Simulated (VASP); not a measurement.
# ZrIn3 (I4/mmm) in VASP: notebook

Runs on ZrIn3. Level: PBE. Tasks: single point.

Everything below comes from runs of VASP 6.6.1. Logs are shortened: lines on timing, memory, paths and dates and some standing lists are left out, and cuts for length are marked.

**1. The structure**

It takes space group I4/mmm (No. 139, tetragonal). The conventional cell has a = 4.263 Å, b = 4.263 Å, c = 9.870 Å, α = 90.00°, β = 90.00°, γ = 90.00°. In (site symmetry 4/mmm) has 4 Zr at 3.01 Å and 8 In at 3.26 Å as nearest neighbours. In (site symmetry -4m2) has 8 In at 3.01 to 3.26 Å and 4 Zr at 3.26 Å as nearest neighbours. Zr (site symmetry 4/mmm) has 12 In at 3.01 to 3.26 Å as nearest neighbours.

The cell comes from a database or a generator and needn't be the stable form of this composition.

**2. Single point, PBE**

INCAR reads:

```
SYSTEM = ZrIn3
PREC = Accurate
ENCUT = 400
EDIFF = 1E-6
ISMEAR = 0
SIGMA = 0.4
LREAL = .False.
LASPH = .True.
NELM = 100
ALGO = Normal
ISIF = 2
LWAVE = .False.
LCHARG = .False.
GGA = PE
ADDGRID = .False.
```

KPOINTS reads:

```
regular mesh
0
Gamma
  8 8 8
  0 0 0
```

POSCAR reads:

```
ZrIn3
1.0
   -2.1315156524      2.1315156524      4.9351089077
    2.1315156524     -2.1315156524      4.9351089077
    2.1315156524      2.1315156524     -4.9351089077
In Zr
3 1
Direct
    0.5000000000      0.5000000000      0.0000000000
    0.7500000000      0.2500000000      0.5000000000
    0.2500000000      0.7500000000      0.5000000000
    0.0000000000      0.0000000000      0.0000000000
```

Potentials or basis: VASP PAW PBE potentials, release 64 (In, Zr_sv).

Started as:

```bash
> cat potpaw_PBE.64/In/POTCAR potpaw_PBE.64/Zr_sv/POTCAR > POTCAR
> mpirun -np 1 vasp_std > vasp.out
```

OUTCAR:

```text
SYSTEM = ZrIn3
   PREC = Accurate
   ENCUT = 400
   EDIFF = 1E-6
   ISMEAR = 0
   LREAL = .False.
   LASPH = .True.
   NELM = 100
   ISIF = 2
   GGA = PE

 Found     59 irreducible k-points:

 Following reciprocal coordinates:
            Coordinates               Weight
  0.000000  0.000000  0.000000      1.000000
  0.125000  0.000000  0.000000      8.000000
  0.250000  0.000000  0.000000      8.000000
  0.375000  0.000000 -0.000000      8.000000
  0.500000  0.000000  0.000000      4.000000
  0.125000  0.125000  0.000000      8.000000
   k-points           NKPTS =     59   k-points in BZ     NKDIM =     59   number of bands    NBANDS=     14
   number of dos      NEDOS =    301   number of ions     NIONS =      4
   total plane-waves  NPLWV =  64000
   dimension x,y,z NGX =    40 NGY =   40 NGZ =   40
   dimension x,y,z NGXF=    80 NGYF=   80 NGZF=   80
   ions per type =               3   1
   NGX,Y,Z   is equivalent  to a cutoff of  11.50, 11.50, 11.50 a.u.
   NGXF,Y,Z  is equivalent  to a cutoff of  23.00, 23.00, 23.00 a.u.
 SYSTEM =  ZrIn3
   PREC   = accura    normal or accurate (medium, high low for compatibility)
   ISTART =      0    job   : 0-new  1-cont  2-samecut
   ICHARG =      2    charge: 1-file 2-atom 10-const
   ISPIN  =      1    spin polarized calculation?
   LNONCOLLINEAR =      F non collinear calculations
   LSORBIT =      F    spin-orbit coupling
   LASPH  =      T    aspherical Exc in radial PAW
   ENCUT  =  400.0 eV  29.40 Ry    5.42 a.u.   9.43  9.43  9.43*2*pi/ulx,y,z
   NELM   =    100;   NELMIN=  2; NELMDL= -5     # of ELM steps
   EDIFF  = 0.1E-05   stopping-criterion for ELM
   LREAL  =      F    real-space projection
   EDIFFG = 0.1E-04   stopping-criterion for IOM
   NSW    =      0    number of steps for IOM
   IBRION =     -1    ionic relax: 0-MD 1-quasi-New 2-CG
   NFREE  =      0    steps in history (QN), initial steepest desc. (CG)
   ISIF   =      2    stress and relaxation
   ISYM   =      2    0-nonsym 1-usesym 2-fastsym
   POTIM  = 0.5000    time-step for ionic-motion
   TEBEG  =    0.0;   TEEND  =   0.0 temperature during run
   PSTRESS=    0.0 pullay stress
   NELECT =      21.0000    total number of electrons
   NUPDOWN=      -1.0000    fix difference up-down
   EMIN   =  10.00;   EMAX   =-10.00  energy-range for DOS
   EFERMI =   0.00;   METHOD = LEGACY
   ISMEAR =     0;   SIGMA  =   0.40  broadening in eV -4-tet -1-fermi 0-gaus
   EFERMI_NEDOS =   21; number of points for ismear=-14 and -15
   IALGO  =     38    algorithm
   IMIX   =      4    mixing-type and parameters
     AMIX     =   0.40;   BMIX     =  1.00
     AMIX_MAG =   1.60;   BMIX_MAG =  1.00
  volume/ion in A,a.u.               =      22.42       151.31
  Fermi-wavevector in a.u.,A,eV,Ry     =   1.009028  1.906787 13.852609  1.018138
  Thomas-Fermi vector in A             =   2.141931
   LORBIT       =      0    0 simple, 1 ext, 2 COOP (PROOUT), +10 PAW based schemes
   GGA     = PE    functional components
   LHFCALC =     F    Hartree Fock is set to
   AEXX    =    0.0000 exact exchange contribution
   IVDW    =     0    specifies the selected vdW correction
   LEPSILON=     F    determine dielectric tensor
   LRPA    =     F    only Hartree local field effects (RPA)
 non-spin polarized calculation
 Gauss-broadening in eV      SIGMA  =   0.40
  energy-cutoff  :      400.00
  volume of cell :       89.69
 maximum number of plane-waves:      1645
 NGX is ok and might be reduce to    40
   NGX = 19   NGY = 19   NGZ = 19

 number of electron      21.0000000 magnetization

 Free energy of the ion-electron system (eV)
  ---------------------------------------------------
  ext. energy  EPLUGINS =         0.00000000
  ---------------------------------------------------
  free energy    TOTEN  =       -17.11944011 eV

  energy without entropy =      -16.99504172  energy(sigma->0) =      -17.05724092

 E-fermi :   7.0373     XC(G=0): -10.6524

 val. band max:        7.0253612592   @ k =  -0.3750   0.5000   0.2500
 cond. band min:       7.0604820703   @ k =  -0.3750  -0.3750   0.2500
 fundamental gap:      0.0351208111
 Fermi energy:         7.0373440095

 k-point     1 :       0.0000    0.0000    0.0000
  band No.  band energies     occupation
      1     -42.0387      2.00000
      2     -20.1097      2.00000
      3     -20.1097      2.00000
      4     -20.0392      2.00000
      5      -2.6214      2.00000
      6       3.3313      2.00000
      7       4.4391      2.00000
      8       5.8251      1.99998
      9       5.8251      1.99998
     10       5.8752      1.99996
     11       7.0912      0.84903
     12       8.4323      0.00000
     13       8.9679      0.00000
     14       8.9679      0.00000

 k-point     2 :       0.1250    0.0000    0.0000
  band No.  band energies     occupation
      1     -42.0386      2.00000
      2     -20.1142      2.00000
      3     -20.1071      2.00000
      4     -20.0387      2.00000
      5      -2.4475      2.00000
      6       3.1008      2.00000
      7       4.4780      2.00000
      8       5.0981      2.00000
      9       5.7552      1.99999
     10       5.9557      1.99987
     11       7.5855      0.05263
     12       8.0305      0.00045
     13       8.5617      0.00000
     14       9.7360      0.00000

 k-point     3 :       0.2500    0.0000    0.0000
  band No.  band energies     occupation
      1     -42.0384      2.00000
      2     -20.1252      2.00000
      3     -20.1009      2.00000
      4     -20.0375      2.00000
      5      -1.9328      2.00000
      6       2.5164      2.00000
      7       3.5669      2.00000
      8       4.8603      2.00000
      9       5.9029      1.99994
     10       6.1854      1.99740
     11       6.9553      1.22824
     12       8.0945      0.00019
     13       9.1336      0.00000
     14       9.5798      0.00000

 k-point     4 :       0.3750    0.0000   -0.0000
  band No.  band energies     occupation
      1     -42.0381      2.00000
      2     -20.1363      2.00000
      3     -20.0947      2.00000
      4     -20.0363      2.00000
      5      -1.1013      2.00000
      6       1.3207      2.00000
      7       3.3206      2.00000
      8       4.1424      2.00000
      9       5.9814      1.99981
     10       6.4474      1.96300
     11       7.2238      0.50978
     12       8.4202      0.00000
     13       9.3171      0.00000
     14       9.8966      0.00000

 k-point     5 :       0.5000    0.0000    0.0000
  band No.  band energies     occupation
      1     -42.0380      2.00000
      2     -20.1409      2.00000
      3     -20.0921      2.00000
      4     -20.0358      2.00000
      5      -0.1214      2.00000
      6       0.1562      2.00000
      7       3.5413      2.00000
      8       3.6046      2.00000
      9       5.8371      1.99998
     10       6.6503      1.82879
     11       7.5381      0.07668
     12       8.7472      0.00000
     13       9.5042      0.00000
     14       9.6258      0.00000

 k-point     6 :       0.1250    0.1250    0.0000
  band No.  band energies     occupation
      1     -42.0385      2.00000
      2     -20.1142      2.00000
      3     -20.1101      2.00000
      4     -20.0385      2.00000
      5      -2.2222      2.00000
      6       2.6242      2.00000
      7       4.3806      2.00000
      8       5.1794      2.00000
      9       5.6934      2.00000
     10       5.8123      1.99999
     11       7.0032      1.09603
     12       8.7166      0.00000
     13       9.1231      0.00000
     14       9.2354      0.00000

 [... further k-points ...]

------------------------ aborting loop because EDIFF is reached ----------------------------------------

  FORCE on cell =-STRESS in cart. coord.  units (eV):
  Direction    XX          YY          ZZ          XY          YZ          ZX
  --------------------------------------------------------------------------------------
  -------------------------------------------------------------------------------------
  Total        1.2606587      1.2606587      0.9830419      0.0000000      0.0000000      0.0000000
  in kB       22.5203085     22.5203085     17.5609837      0.0000000      0.0000000      0.0000000
  external PRESSURE =      20.8672003 kB  Pullay stress =       0.0000000 kB

 VOLUME and BASIS-vectors are now :
 -----------------------------------------------------------------------------
  energy-cutoff  :      400.00
  volume of cell :       89.69
      direct lattice vectors                 reciprocal lattice vectors
    -2.131515652  2.131515652  4.935108908     0.000000000  0.234574867  0.101314887
     2.131515652 -2.131515652  4.935108908     0.234574867  0.000000000  0.101314887
     2.131515652  2.131515652 -4.935108908     0.234574867  0.234574867  0.000000000

 POSITION                                       TOTAL-FORCE (eV/Angst)
 -----------------------------------------------------------------------------------
      0.00000      0.00000      4.93511        -0.000000     -0.000000     -0.000000
      0.00000      2.13152      2.46755        -0.000000      0.000000     -0.000000
      2.13152      0.00000      2.46755         0.000000     -0.000000      0.000000
      0.00000      0.00000      0.00000        -0.000000     -0.000000     -0.000000
 -----------------------------------------------------------------------------------
    total drift:                               -0.000000     -0.000000      0.000000

  FREE ENERGIE OF THE ION-ELECTRON SYSTEM (eV)
  ---------------------------------------------------
  free  energy   TOTEN  =       -17.1194401135 eV

  energy  without entropy=      -16.9950417200  energy(sigma->0) =      -17.05724092
```

Run time: 47 s. Hardware: 1 thread of Intel Xeon Platinum 8488C (Sapphire Rapids), shared host; peak memory 0.26 GiB.

The run converged, but some of its settings lie outside the range that counts as converged, so its numbers aren't taken as properties of the crystal.

What came out:

* Free energy: -17.1194 eV
* Pressure: 2.1 GPa
* Band gap on the k mesh: none (metal or under the smearing width)

**3. Single point, PBE**

Edit INCAR of step 2 so:

```diff
@@ -5,3 +5,3 @@
 ISMEAR = 0
-SIGMA = 0.4
+SIGMA = 0.1
 LREAL = .False.
```

KPOINTS is that of step 2.

POSCAR is that of step 2.

Potentials or basis: VASP PAW PBE potentials, release 64 (In, Zr_sv).

Started as:

```bash
> cat potpaw_PBE.64/In/POTCAR potpaw_PBE.64/Zr_sv/POTCAR > POTCAR
> mpirun -np 1 vasp_std > vasp.out
```

It took 50 s on 1 thread of Intel Xeon Platinum 8488C (Sapphire Rapids), shared host; peak memory 0.26 GiB.

The run converged, but some of its settings lie outside the range that counts as converged, so its numbers aren't taken as properties of the crystal.

What came out:

```
Free energy            : -17.0615 eV
Pressure               : 2.0 GPa
Band gap on the k mesh : none (metal or under the smearing width)
```

**4. Single point, PBE**

Edit INCAR of step 3 so:

```diff
@@ -5,3 +5,3 @@
 ISMEAR = 0
-SIGMA = 0.1
+SIGMA = 0.05
 LREAL = .False.
```

KPOINTS is that of step 3.

POSCAR is that of step 3.

Started as:

```bash
> cat potpaw_PBE.64/In/POTCAR potpaw_PBE.64/Zr_sv/POTCAR > POTCAR
> mpirun -np 1 vasp_std > vasp.out
```

It took 51 s on 1 thread of Intel Xeon Platinum 8488C (Sapphire Rapids), shared host; peak memory 0.26 GiB.

The run converged, but some of its settings lie outside the range that counts as converged, so its numbers aren't taken as properties of the crystal.

What came out:

- Free energy: -17.0582 eV
- Pressure: 1.9 GPa
- Band gap on the k mesh: none (metal or under the smearing width)

(Continued in part 2 of 2.)
